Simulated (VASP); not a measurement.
# Be3Rh (I4/mmm) in VASP: relaxation of volume and atoms at fixed shape with PBEsol

Aim: the relaxation of volume and atoms at fixed shape of Be3Rh with PBEsol.

Everything below comes from runs of VASP 6.6.1. Logs are shortened: lines on timing, memory, paths and dates and some standing lists are left out, and cuts for length are marked.

## 1. The cell of the first run

The structure is tetragonal, space group I4/mmm (No. 139). Conventional cell: a = 3.233 Å, b = 3.233 Å, c = 7.275 Å, α = 90.00°, β = 90.00°, γ = 90.00°. Within 3.0 Å of Be (site symmetry -4m2) lie 8 Be at 2.29 to 2.43 Å and 4 Rh at 2.43 Å. Be (site symmetry 4/mmm) has 4 Rh at 2.29 Å and 8 Be at 2.43 Å within 3.0 Å. Within 3.0 Å of Rh (site symmetry 4/mmm) lie 12 Be at 2.29 to 2.43 Å.

## 2. Relaxation of volume and atoms at fixed shape, PBEsol

The input, INCAR:

```
SYSTEM = Be3Rh
ALGO = Normal
EDIFF = 1E-7
EDIFFG = -0.01
ENCUT = 600
GGA = PS
GGA_COMPAT = .False.
IBRION = 2
ISIF = 8
ISMEAR = 1
LASPH = .True.
LCHARG = .False.
LREAL = .False.
LWAVE = .False.
NELM = 120
NELMIN = 4
NSW = 80
PREC = Accurate
SIGMA = 0.05
```

The input, KPOINTS:

```
k-points
0
Gamma
  8 8 8
  0 0 0
```

The input, POSCAR:

```
Be3Rh
1.0
   -1.6163600000      1.6163600000      3.6373500000
    1.6163600000     -1.6163600000      3.6373500000
    1.6163600000      1.6163600000     -3.6373500000
Be Rh
3 1
Direct
    0.7500000000      0.2500000000      0.5000000000
    0.2500000000      0.7500000000      0.5000000000
    0.5000000000      0.5000000000      0.0000000000
    0.0000000000      0.0000000000      0.0000000000
```

Potentials or basis: VASP PAW PBE potentials, release 64 (Be, Rh_pv).

On the command line:

```
$ cat potpaw_PBE.64/Be/POTCAR potpaw_PBE.64/Rh_pv/POTCAR > POTCAR
$ mpirun -np 1 vasp_std > vasp.out
```

OUTCAR:

```text
SYSTEM = Be3Rh
   EDIFF = 1E-7
   EDIFFG = -0.01
   ENCUT = 600
   GGA = PS
   IBRION = 2
   ISIF = 8
   ISMEAR = 1
   LASPH = .True.
   LREAL = .False.
   NELM = 120
   NELMIN = 4
   NSW = 80
   PREC = Accurate

 ion  position               nearest neighbor table
   1  0.750  0.250  0.500-   2 2.29   2 2.29   2 2.29   2 2.29   4 2.43   4 2.43   4 2.43   4 2.43

   2  0.250  0.750  0.500-   1 2.29   1 2.29   1 2.29   1 2.29   4 2.43   4 2.43   4 2.43   4 2.43

   3  0.500  0.500  0.000-   4 2.29   4 2.29   4 2.29   4 2.29
   4  0.000  0.000  0.000-   3 2.29   3 2.29   3 2.29   3 2.29   1 2.43   1 2.43   2 2.43   2 2.43
                             2 2.43   1 2.43   2 2.43   1 2.43

  LATTYP: Found a body centered tetragonal cell.
 ALAT       =     3.2327200000
 C/A-ratio  =     2.2503340840

  Lattice vectors:

 A1 = (  -1.6163600000,   1.6163600000,   3.6373500000)
 A2 = (   1.6163600000,  -1.6163600000,   3.6373500000)
 A3 = (   1.6163600000,   1.6163600000,  -3.6373500000)

Analysis of symmetry for initial positions (statically):
=====================================================================
 Subroutine PRICEL returns:
 Original cell was already a primitive cell.

 Routine SETGRP: Setting up the symmetry group for a
 body centered tetragonal supercell.

 Subroutine GETGRP returns: Found 16 space group operations
 (whereof 16 operations were pure point group operations)
 out of a pool of 16 trial point group operations.

The static configuration has the point symmetry D_4h.

Analysis of symmetry for dynamics (positions and initial velocities):
=====================================================================
 Subroutine PRICEL returns:
 Original cell was already a primitive cell.

 Routine SETGRP: Setting up the symmetry group for a
 body centered tetragonal supercell.

 Subroutine GETGRP returns: Found 16 space group operations
 (whereof 16 operations were pure point group operations)
 out of a pool of 16 trial point group operations.

The dynamic configuration has the point symmetry D_4h.

 Subroutine INISYM returns: Found 16 space group operations
 (whereof 16 operations are pure point group operations),
 and found     1 'primitive' translations

----------------------------------------------------------------------------------------

                                     Primitive cell

  volume of cell :      38.0120

[... 114 lines left out ...]
  Fermi-wavevector in a.u.,A,eV,Ry     =   1.343304  2.538476 24.551230  1.804465
  Thomas-Fermi vector in A             =   2.471388
   LORBIT       =      0    0 simple, 1 ext, 2 COOP (PROOUT), +10 PAW based schemes
   GGA     = PS    functional components
   LHFCALC =     F    Hartree Fock is set to
   AEXX    =    0.0000 exact exchange contribution
   IVDW    =     0    specifies the selected vdW correction
   LEPSILON=     F    determine dielectric tensor
   LRPA    =     F    only Hartree local field effects (RPA)
 conjugate gradient relaxation of ions
 non-spin polarized calculation
 Methfessel and Paxton  Order N= 1 SIGMA  =   0.05
  energy-cutoff  :      600.00
  volume of cell :       38.01
 maximum number of plane-waves:      1299
 NGX is ok and might be reduce to    36
   NGX = 17   NGY = 17   NGZ = 17

--------------------------------------- Ionic step        1  -------------------------------------------

 number of electron      21.0000000 magnetization

 Free energy of the ion-electron system (eV)
  ---------------------------------------------------
  ext. energy  EPLUGINS =         0.00000000
  ---------------------------------------------------
  free energy    TOTEN  =       -21.90130936 eV

  energy without entropy =      -21.90101540  energy(sigma->0) =      -21.90121137

------------------------ aborting loop because EDIFF is reached ----------------------------------------

  FORCE on cell =-STRESS in cart. coord.  units (eV):
  Direction    XX          YY          ZZ          XY          YZ          ZX
  --------------------------------------------------------------------------------------
  -------------------------------------------------------------------------------------
  Total       -0.5661768     -0.5661768     -0.6377388      0.0000000      0.0000000      0.0000000
  in kB      -23.8638957    -23.8638957    -26.8801774      0.0000000      0.0000000      0.0000000
  external PRESSURE =     -24.8693230 kB  Pullay stress =       0.0000000 kB
[... 63 lines left out ...]
--------------------------------------- Ionic step        3  -------------------------------------------

 number of electron      21.0000002 magnetization

 Free energy of the ion-electron system (eV)
  ---------------------------------------------------
  ext. energy  EPLUGINS =         0.00000000
  ---------------------------------------------------
  free energy    TOTEN  =       -21.90554623 eV

  energy without entropy =      -21.90526015  energy(sigma->0) =      -21.90545087

 E-fermi :   8.5495     XC(G=0): -11.8957

 val. band max:        8.3615400032   @ k =  -0.3750   0.5000   0.3750
 cond. band min:       8.5583245362   @ k =   0.3750   0.1250  -0.0000
 fundamental gap:      0.1967845330
 Fermi energy:         8.5494698019

 k-point     1 :       0.0000    0.0000    0.0000
  band No.  band energies     occupation
      1     -38.1069      2.00000
      2     -38.1069      2.00000
      3     -38.1020      2.00000
      4      -1.4418      2.00000
      5       3.9480      2.00000
      6       4.2698      2.00000
      7       5.0423      2.00000
      8       5.0423      2.00000
      9       6.3559      2.00000
     10       6.4780      2.00000
     11      12.4003      0.00000
     12      12.4003      0.00000
     13      13.3700      0.00000
     14      13.3700      0.00000
[... 377 lines left out ...]
      1     -38.1677      2.00000
      2     -38.1333      2.00000
      3     -38.0950      2.00000
      4       2.1069      2.00000
      5       2.3943      2.00000
      6       3.9341      2.00000
      7       4.4646      2.00000
      8       5.1168      2.00000
      9       5.4317      2.00000
     10       7.7251      2.00000
     11       8.0990      2.00000
     12       9.5765      0.00000
     13      13.2096      0.00000
     14      13.3781      0.00000

 [... further k-points ...]

------------------------ aborting loop because EDIFF is reached ----------------------------------------

  FORCE on cell =-STRESS in cart. coord.  units (eV):
  Direction    XX          YY          ZZ          XY          YZ          ZX
  --------------------------------------------------------------------------------------
  -------------------------------------------------------------------------------------
  Total        0.0390394      0.0390394     -0.0749866      0.0000000      0.0000000      0.0000000
  in kB        1.6691074      1.6691074     -3.2060084      0.0000000      0.0000000      0.0000000
  external PRESSURE =       0.0440688 kB  Pullay stress =       0.0000000 kB
[... 19 lines left out ...]
  FREE ENERGIE OF THE ION-ELECTRON SYSTEM (eV)
  ---------------------------------------------------
  free  energy   TOTEN  =       -21.9055462319 eV

  energy  without entropy=      -21.9052601484  energy(sigma->0) =      -21.90545087

 reached required accuracy - stopping structural energy minimisation
```

CONTCAR:

```text
Be3Rh
   1.00000000000000
    -1.6086969225562506    1.6086969225562506    3.6201055156400668
     1.6086969225562506   -1.6086969225562506    3.6201055156400668
     1.6086969225562506    1.6086969225562506   -3.6201055156400668
  Be              Rh
     3     1
Direct
     0.7500000000000000    0.2500000000000000    0.5000000000000000
     0.2500000000000000    0.7500000000000000    0.5000000000000000
     0.5000000000000000    0.5000000000000000    0.0000000000000000
     0.0000000000000000    0.0000000000000000    0.0000000000000000

  0.00000000E+00  0.00000000E+00  0.00000000E+00
  0.00000000E+00  0.00000000E+00  0.00000000E+00
  0.00000000E+00  0.00000000E+00  0.00000000E+00
  0.00000000E+00  0.00000000E+00  0.00000000E+00
```

Run time: 94 s. Hardware: 1 thread of Intel Xeon (Emerald Rapids), shared host; peak memory 0.23 GiB.

What came out:

- Free energy: -21.9055 eV
- Relaxed volume: 9.37 Å³/atom
- Relaxed cell: a = 4.276 Å, b = 4.276 Å, c = 4.276 Å, α = 135.80°, β = 135.80°, γ = 64.29°
- Space group after relaxing (to 0.1 Å): I4/mmm (No. 139)
- Energy gained by relaxing: 1.1 meV/atom
- Ionic steps: 3
- Pressure after relaxing: 0.0 GPa
- Band gap on the k mesh: zero (an odd number of electrons rules out a gap without spin polarisation)

The path:
| step | energy change (eV) | largest force (eV/Å) | pressure (GPa) | volume (Å³) |
| --- | --- | --- | --- | --- |
| 1 | 0.0000 | 0.0000 | -2.49 | 38.01 |
| 2 | -0.0031 | 0.0000 | 1.32 | 37.21 |
| 3 | -0.0042 | 0.0000 | 0.00 | 37.47 |

Final structure:
```
Be Rh
1.0
    -1.60870    1.60870    3.62011
     1.60870   -1.60870    3.62011
     1.60870    1.60870   -3.62011
Be Rh
3 1
Direct
  0.75000 0.25000 0.50000
  0.25000 0.75000 0.50000
  0.50000 0.50000 0.00000
  0.00000 0.00000 0.00000
```

Caveat: the PAW data sets were made with another functional, which shifts forces and pressure a little.

The gap in the log of VASP goes by the Fermi energy; the results here count the filled bands.